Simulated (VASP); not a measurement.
# YCu5 in VASP: single point with r2SCAN+U

Aim: the single point of YCu5 with r2SCAN+U.

All numbers are computed with VASP 6.6.1; they aren't measurements. Logs are shortened: lines on timing, memory, paths and dates and some standing lists are left out, and cuts for length are marked.

### Step 1. The cell of the first run

The typed cell holds 6 atoms: a = 4.960 Å, b = 4.960 Å, c = 4.060 Å, α = 90.00°, β = 90.00°, γ = 120.00°.

### Step 2. Single point, r2SCAN+U

File POSCAR:

```
YCu5
1.0
    4.9599480000      0.0000000000      0.0000000000
   -2.4799740000      4.2954430000      0.0000000000
    0.0000000000      0.0000000000      4.0601210000
Cu Y
5 1
Direct
    0.5000000000      0.0000000000      0.5000000000
    0.5000000000      0.5000000000      0.5000000000
    0.0000000000      0.5000000000      0.5000000000
    0.3333000000      0.6667000000      0.0000000000
    0.6666000000      0.3333000000      0.0000000000
    0.0000000000      0.0000000000      0.0000000000
```

File INCAR.step1:

```
ALGO = Normal ; EDIFF = 1E-4
ENCUT = 520 ; GGA = PE
ISMEAR = 0 ; KPAR = 2
LASPH = T ; LCHARG = F
LDAU = T ; LDAUJ = 0 0
LDAUL = 2 -1 ; LDAUTYPE = 2
LDAUU = 3.32 0 ; LMAXMIX = 4
LREAL = F ; LWAVE = T
NBANDS = 42 ; NELM = 150
PREC = Accurate ; SIGMA = 0.0775
```

File INCAR.step2:

```
ALGO = Normal ; EDIFF = 1E-7
ENCUT = 520 ; ISIF = 2
ISMEAR = 0 ; ISTART = 1
KPAR = 2 ; LASPH = T
LCHARG = T ; LDAU = T
LDAUJ = 0 0 ; LDAUL = 2 -1
LDAUPRINT = 1 ; LDAUTYPE = 2
LDAUU = 3.32 0 ; LMAXMIX = 4
LMIXTAU = T ; LREAL = F
LVHAR = T ; LWAVE = F
METAGGA = R2SCAN ; NBANDS = 42
NELM = 150 ; PREC = Accurate
SIGMA = 0.0775
```

File KPOINTS:

```
k-points
0
Gamma
  8 8 8
```

Potentials or basis: VASP PAW PBE potentials, release 64 (Cu, Y_sv).

Started as:

```sh
> cat potpaw_PBE.64/Cu/POTCAR potpaw_PBE.64/Y_sv/POTCAR > POTCAR
> cp INCAR.step1 INCAR
> mpirun -np 2 vasp_std > vasp.out
> cp INCAR.step2 INCAR
> mpirun -np 2 vasp_std > vasp.out
```

OUTCAR:

```text
EDIFF = 1E-7
   ENCUT = 520
   ISIF = 2
   ISMEAR = 0
   ISTART = 1
   LASPH = T
   LREAL = F
   METAGGA = R2SCAN
   NELM = 150
   PREC = Accurate

 ion  position               nearest neighbor table
   1  0.500  0.000  0.500-   2 2.48   3 2.48   2 2.48   3 2.48   4 2.48   5 2.48   4 2.48   5 2.48
                             6 3.20   6 3.20   6 3.20   6 3.20
   2  0.500  0.500  0.500-   3 2.48   3 2.48   1 2.48   1 2.48   5 2.48   5 2.48   4 2.48   4 2.48
                             6 3.20   6 3.20   6 3.20   6 3.20
   3  0.000  0.500  0.500-   2 2.48   2 2.48   1 2.48   1 2.48   4 2.48   4 2.48   5 2.48   5 2.48
                             6 3.20   6 3.20   6 3.20   6 3.20
   4  0.333  0.667  0.000-   3 2.48   3 2.48   1 2.48   1 2.48   2 2.48   2 2.48   6 2.86   6 2.86
                             6 2.86
   5  0.667  0.333  0.000-   2 2.48   2 2.48   1 2.48   1 2.48   3 2.48   3 2.48   6 2.86   6 2.86
                             6 2.86
   6  0.000  0.000  0.000-   5 2.86   4 2.86   5 2.86   4 2.86   5 2.86   4 2.86   1 3.20   1 3.20
                             1 3.20   1 3.20   3 3.20   3 3.20   3 3.20   2 3.20   2 3.20   3 3.20

  LATTYP: Found a hexagonal cell.
 ALAT       =     4.9599480000
 C/A-ratio  =     0.8185813642

  Lattice vectors:

 A1 = (   4.9599480000,   0.0000000000,   0.0000000000)
 A2 = (  -2.4799740000,   4.2954430000,   0.0000000000)
 A3 = (   0.0000000000,   0.0000000000,   4.0601210000)

Analysis of symmetry for initial positions (statically):
=====================================================================
 Subroutine PRICEL returns:
 Original cell was already a primitive cell.

 Routine SETGRP: Setting up the symmetry group for a
 hexagonal supercell.

 Subroutine GETGRP returns: Found  4 space group operations
 (whereof  4 operations were pure point group operations)
 out of a pool of 24 trial point group operations.

The static configuration has the point symmetry C_2v.

Analysis of symmetry for dynamics (positions and initial velocities):
=====================================================================
 Subroutine PRICEL returns:
 Original cell was already a primitive cell.

 Routine SETGRP: Setting up the symmetry group for a
 hexagonal supercell.

 Subroutine GETGRP returns: Found  4 space group operations
 (whereof  4 operations were pure point group operations)
 out of a pool of 24 trial point group operations.

The dynamic configuration has the point symmetry C_2v.

 Subroutine INISYM returns: Found  4 space group operations
 (whereof  4 operations are pure point group operations),
 and found     1 'primitive' translations

----------------------------------------------------------------------------------------

                                     Primitive cell

  volume of cell :      86.5016

  direct lattice vectors                    reciprocal lattice vectors
     4.959948000  0.000000000  0.000000000     0.201615017  0.116402429  0.000000000
    -2.479974000  4.295443000  0.000000000     0.000000000  0.232804859  0.000000000
     0.000000000  0.000000000  4.060121000     0.000000000  0.000000000  0.246298078

  length of vectors
     4.959948000  4.959949759  4.060121000     0.232804941  0.232804859  0.246298078

  position of ions in fractional coordinates (direct lattice)
     0.500000000  0.000000000  0.500000000
     0.500000000  0.500000000  0.500000000
     0.000000000  0.500000000  0.500000000
     0.333300000  0.666700000  0.000000000
     0.666600000  0.333300000  0.000000000
     0.000000000  0.000000000  0.000000000

  ion indices of the primitive-cell ions
   primitive index   ion index
                 1           1
                 2           2
                 3           3
                 4           4
                 5           5
                 6           6

----------------------------------------------------------------------------------------

 KPOINTS: k-points

Automatic generation of k-mesh.
 Grid dimensions read from file:
 generate k-points for:    8    8    8

 Generating k-lattice:

  Cartesian coordinates                     Fractional coordinates (reciprocal lattice)
     0.025201877  0.014550304  0.000000000     0.125000000  0.000000000  0.000000000
     0.000000000  0.029100607  0.000000000     0.000000000  0.125000000  0.000000000
     0.000000000  0.000000000  0.030787260     0.000000000  0.000000000  0.125000000

  Length of vectors
     0.029100618  0.029100607  0.030787260

  Shift w.r.t. Gamma in fractional coordinates (k-lattice)
     0.000000000  0.000000000  0.000000000

 Subroutine IBZKPT returns following result:
 ===========================================

 Found    105 irreducible k-points:

 Following reciprocal coordinates:
            Coordinates               Weight
  0.000000  0.000000  0.000000      1.000000
  0.125000 -0.000000  0.000000      4.000000
  0.000000  0.125000  0.000000      2.000000
  0.250000 -0.000000  0.000000      4.000000
  0.000000  0.250000  0.000000      2.000000
  0.375000 -0.000000  0.000000      4.000000
[... 16 lines left out ...]
  0.125000 -0.000000  0.125000      8.000000
  0.000000  0.125000  0.125000      4.000000
 [... further k-points ...]
   k-points           NKPTS =    105   k-points in BZ     NKDIM =    105   number of bands    NBANDS=     42
   number of dos      NEDOS =    301   number of ions     NIONS =      6
   total plane-waves  NPLWV =  48000
   dimension x,y,z NGX =    40 NGY =   40 NGZ =   30
   dimension x,y,z NGXF=    80 NGYF=   80 NGZF=   60
   ions per type =               5   1
   NGX,Y,Z   is equivalent  to a cutoff of  13.41, 13.41, 12.28 a.u.
   NGXF,Y,Z  is equivalent  to a cutoff of  26.81, 26.81, 24.57 a.u.
 SYSTEM =  unknown system
   PREC   = accura    normal or accurate (medium, high low for compatibility)
   ISTART =      1    job   : 0-new  1-cont  2-samecut
   ICHARG =      0    charge: 1-file 2-atom 10-const
   ISPIN  =      1    spin polarized calculation?
   LNONCOLLINEAR =      F non collinear calculations
   LSORBIT =      F    spin-orbit coupling
   LASPH  =      T    aspherical Exc in radial PAW
   ENCUT  =  520.0 eV  38.22 Ry    6.18 a.u.   9.22  9.22  7.55*2*pi/ulx,y,z
   NELM   =    150;   NELMIN=  2; NELMDL=  0     # of ELM steps
   EDIFF  = 0.1E-06   stopping-criterion for ELM
   LREAL  =      F    real-space projection
   EDIFFG = 0.1E-05   stopping-criterion for IOM
   NSW    =      0    number of steps for IOM
   IBRION =     -1    ionic relax: 0-MD 1-quasi-New 2-CG
   NFREE  =      0    steps in history (QN), initial steepest desc. (CG)
   ISIF   =      2    stress and relaxation
   ISYM   =      2    0-nonsym 1-usesym 2-fastsym
   POTIM  = 0.5000    time-step for ionic-motion
   TEBEG  =    0.0;   TEEND  =   0.0 temperature during run
   PSTRESS=    0.0 pullay stress
   NELECT =      66.0000    total number of electrons
   NUPDOWN=      -1.0000    fix difference up-down
   EMIN   =  10.00;   EMAX   =-10.00  energy-range for DOS
   EFERMI =   0.00;   METHOD = LEGACY
   ISMEAR =     0;   SIGMA  =   0.08  broadening in eV -4-tet -1-fermi 0-gaus
   EFERMI_NEDOS =   21; number of points for ismear=-14 and -15
   IALGO  =     38    algorithm
   IMIX   =      4    mixing-type and parameters
     AMIX     =   0.40;   BMIX     =  1.00
     AMIX_MAG =   1.60;   BMIX_MAG =  1.00
  volume/ion in A,a.u.               =      14.42        97.29
  Fermi-wavevector in a.u.,A,eV,Ry     =   1.495942  2.826921 30.447700  2.237843
  Thomas-Fermi vector in A             =   2.608022
   LORBIT       =      0    0 simple, 1 ext, 2 COOP (PROOUT), +10 PAW based schemes
 LDA+U is selected, type is set to LDAUTYPE =  2
   angular momentum for each species LDAUL =     2   -1
   U (eV)           for each species LDAUU =   3.3  0.0
   J (eV)           for each species LDAUJ =   0.0  0.0
   METAGGA = R2SCAN    functional components
   LHFCALC =     F    Hartree Fock is set to
   AEXX    =    0.0000 exact exchange contribution
   IVDW    =     0    specifies the selected vdW correction
   LEPSILON=     F    determine dielectric tensor
   LRPA    =     F    only Hartree local field effects (RPA)
 non-spin polarized calculation
 Gauss-broadening in eV      SIGMA  =   0.08
  energy-cutoff  :      520.00
  volume of cell :       86.50
 maximum number of plane-waves:      2345
 NGX is ok and might be reduce to    40
   NGX = 19   NGY = 19   NGZ = 15

atom =   1  type =  1  l = 2

 onsite density matrix

spin component  1

  0.9288  0.0000  0.0000  0.0000  0.0000
  0.0000  0.9297  0.0000  0.0000  0.0000
  0.0000  0.0000  0.9294  0.0000  0.0027
  0.0000  0.0000  0.0000  0.9312  0.0000
  0.0000  0.0000  0.0027  0.0000  0.9342

spin component  2

  0.9288  0.0000  0.0000  0.0000  0.0000
  0.0000  0.9297  0.0000  0.0000  0.0000
  0.0000  0.0000  0.9294  0.0000  0.0027
  0.0000  0.0000  0.0000  0.9312  0.0000
  0.0000  0.0000  0.0027  0.0000  0.9342
[... 133 lines left out ...]
 occupancies and eigenvectors

  o =  0.9260  v =  0.0000  0.2516 -0.0000  0.9678  0.0000  0.0000  0.0000  0.0000  0.0000  0.0000      0.0000  0.0000  0.0000  0.0000  0.0000  0.0000  0.0000  0.0000  0.0000  0.0000
  o =  0.9260  v =  0.0000  0.0000  0.0000  0.0000  0.0000  0.0000  0.2516 -0.0000  0.9678  0.0000      0.0000  0.0000  0.0000  0.0000  0.0000  0.0000  0.0000  0.0000  0.0000  0.0000
  o =  0.9260  v = -0.0000 -0.9678  0.0000  0.2516 -0.0000  0.0000  0.0000  0.0000  0.0000  0.0000      0.0000  0.0000  0.0000  0.0000  0.0000  0.0000  0.0000  0.0000  0.0000  0.0000
  o =  0.9260  v =  0.0000  0.0000  0.0000  0.0000  0.0000 -0.0000 -0.9678  0.0000  0.2516 -0.0000      0.0000  0.0000  0.0000  0.0000  0.0000  0.0000  0.0000  0.0000  0.0000  0.0000
  o =  0.9306  v =  0.0000  0.0000  0.0000  0.0000  0.0000 -0.2679 -0.0000  0.0001  0.0000  0.9635      0.0000  0.0000  0.0000  0.0000  0.0000  0.0000  0.0000  0.0000  0.0000  0.0000
  o =  0.9306  v = -0.2679 -0.0000  0.0001  0.0000  0.9635  0.0000  0.0000  0.0000  0.0000  0.0000      0.0000  0.0000  0.0000  0.0000  0.0000  0.0000  0.0000  0.0000  0.0000  0.0000
  o =  0.9306  v =  0.0000  0.0000  0.0000  0.0000  0.0000 -0.9635  0.0000  0.0011 -0.0000 -0.2679      0.0000  0.0000  0.0000  0.0000  0.0000  0.0000  0.0000  0.0000  0.0000  0.0000
  o =  0.9306  v = -0.9635  0.0000  0.0011 -0.0000 -0.2679  0.0000  0.0000  0.0000  0.0000  0.0000      0.0000  0.0000  0.0000  0.0000  0.0000  0.0000  0.0000  0.0000  0.0000  0.0000
  o =  0.9334  v =  0.0000  0.0000  0.0000  0.0000  0.0000 -0.0010 -0.0000 -1.0000  0.0000 -0.0002      0.0000  0.0000  0.0000  0.0000  0.0000  0.0000  0.0000  0.0000  0.0000  0.0000
  o =  0.9334  v = -0.0010 -0.0000 -1.0000  0.0000 -0.0002  0.0000  0.0000  0.0000  0.0000  0.0000      0.0000  0.0000  0.0000  0.0000  0.0000  0.0000  0.0000  0.0000  0.0000  0.0000

 number of electron      65.9999979 magnetization

 Free energy of the ion-electron system (eV)
  ---------------------------------------------------
  ext. energy  EPLUGINS =         0.00000000
  ---------------------------------------------------
  free energy    TOTEN  =       -69.76048472 eV

  energy without entropy =      -69.75382795  energy(sigma->0) =      -69.75715633

 E-fermi :   6.2736     XC(G=0): -12.7289

 val. band max:        6.2700176845   @ k =   0.0000   0.0000   0.2500
 cond. band min:       6.3351603337   @ k =   0.5000  -0.0000   0.2500
 fundamental gap:      0.0651426491
 Fermi energy:         6.2736406057

 k-point     1 :       0.0000    0.0000    0.0000
  band No.  band energies     occupation
      1     -38.0432      2.00000
      2     -17.3873      2.00000
      3     -17.3872      2.00000
      4     -17.3774      2.00000
      5      -2.3389      2.00000
      6       0.5429      2.00000
[... 1069 lines left out ...]
     41      13.3445      0.00000
     42      13.7063      0.00000

 [... further k-points ...]

------------------------ aborting loop because EDIFF is reached ----------------------------------------

  FORCE on cell =-STRESS in cart. coord.  units (eV):
  Direction    XX          YY          ZZ          XY          YZ          ZX
  --------------------------------------------------------------------------------------
  -------------------------------------------------------------------------------------
  Total        0.9471545      0.9459006     -0.2334118      0.0000000      0.0000000      0.0000000
  in kB       17.5431416     17.5199168     -4.3232401      0.0000000      0.0000000      0.0000000
  external PRESSURE =      10.2466061 kB  Pullay stress =       0.0000000 kB

 VOLUME and BASIS-vectors are now :
 -----------------------------------------------------------------------------
  energy-cutoff  :      520.00
  volume of cell :       86.50
      direct lattice vectors                 reciprocal lattice vectors
     4.959948000  0.000000000  0.000000000     0.201615017  0.116402429  0.000000000
    -2.479974000  4.295443000  0.000000000     0.000000000  0.232804859  0.000000000
     0.000000000  0.000000000  4.060121000     0.000000000  0.000000000  0.246298078

 POSITION                                       TOTAL-FORCE (eV/Angst)
 -----------------------------------------------------------------------------------
      2.47997      0.00000      2.03006        -0.000062     -0.000000      0.000000
      1.23999      2.14772      2.03006        -0.000494      0.000249      0.000000
     -1.23999      2.14772      2.03006        -0.000494     -0.000249      0.000000
     -0.00025      2.86377      0.00000         0.001248     -0.000666      0.000000
      2.47973      1.43167      0.00000         0.001248      0.000666      0.000000
      0.00000      0.00000      0.00000        -0.001445     -0.000000      0.000000
 -----------------------------------------------------------------------------------
    total drift:                               -0.000156     -0.000000     -0.000000

  FREE ENERGIE OF THE ION-ELECTRON SYSTEM (eV)
  ---------------------------------------------------
  free  energy   TOTEN  =       -69.7604847170 eV

  energy  without entropy=      -69.7538279487  energy(sigma->0) =      -69.75715633
```

It took 8.8 min on 2 MPI ranks of Intel Xeon 6975P-C (Granite Rapids), shared host; peak memory 0.47 GiB.

Results:

| Item | Value |
| --- | --- |
| Free energy | -69.7605 eV |
| Pressure | 1.0 GPa |
| Band gap on the k mesh | zero (bands 33 and 34 overlap by 1.55 eV) |

Stress tensor (GPa, compression positive):
```
 1.75  0.00  0.00
 0.00  1.75  0.00
 0.00  0.00 -0.43
```

Levels at points of the mesh, in eV from the Fermi level:
```csv
k point,band 31,band 32,band 33,band 34,band 35,band 36
"(0.00, 0.00, 0.00)",-0.19,-0.06,-0.06,0.61,0.90,1.71
"(0.50, 0.00, 0.00)",-2.36,-0.88,-0.09,0.98,1.76,2.22
"(0.00, 0.50, 0.00)",-2.37,-0.88,-0.09,0.98,1.76,2.22
"(0.00, 0.00, 0.50)",-2.24,-0.62,-0.62,0.24,0.24,0.33
"(0.50, 0.00, 0.50)",-2.05,-2.03,-1.63,0.65,1.26,1.28
"(0.00, 0.50, 0.50)",-2.05,-2.03,-1.63,0.65,1.27,1.28
```

Eigenvalues of the final occupation matrices:
```tsv
site	spin	trace	eigenvalues
site 1 d	1	4.65	0.93 0.93 0.93 0.93 0.94
site 1 d	2	4.65	0.93 0.93 0.93 0.93 0.94
site 2 d	1	4.65	0.93 0.93 0.93 0.93 0.94
site 2 d	2	4.65	0.93 0.93 0.93 0.93 0.94
site 3 d	1	4.65	0.93 0.93 0.93 0.93 0.94
site 3 d	2	4.65	0.93 0.93 0.93 0.93 0.94
site 4 d	1	4.65	0.93 0.93 0.93 0.93 0.93
site 4 d	2	4.65	0.93 0.93 0.93 0.93 0.93
site 5 d	1	4.65	0.93 0.93 0.93 0.93 0.93
site 5 d	2	4.65	0.93 0.93 0.93 0.93 0.93
```

Caveat: the PAW data sets were made with another functional, which shifts forces and pressure a little; U without spin polarisation on a metal has little footing; the U is typed as a test and isn't derived for this compound.

The gap in the log of VASP goes by the Fermi energy; the results here count the filled bands.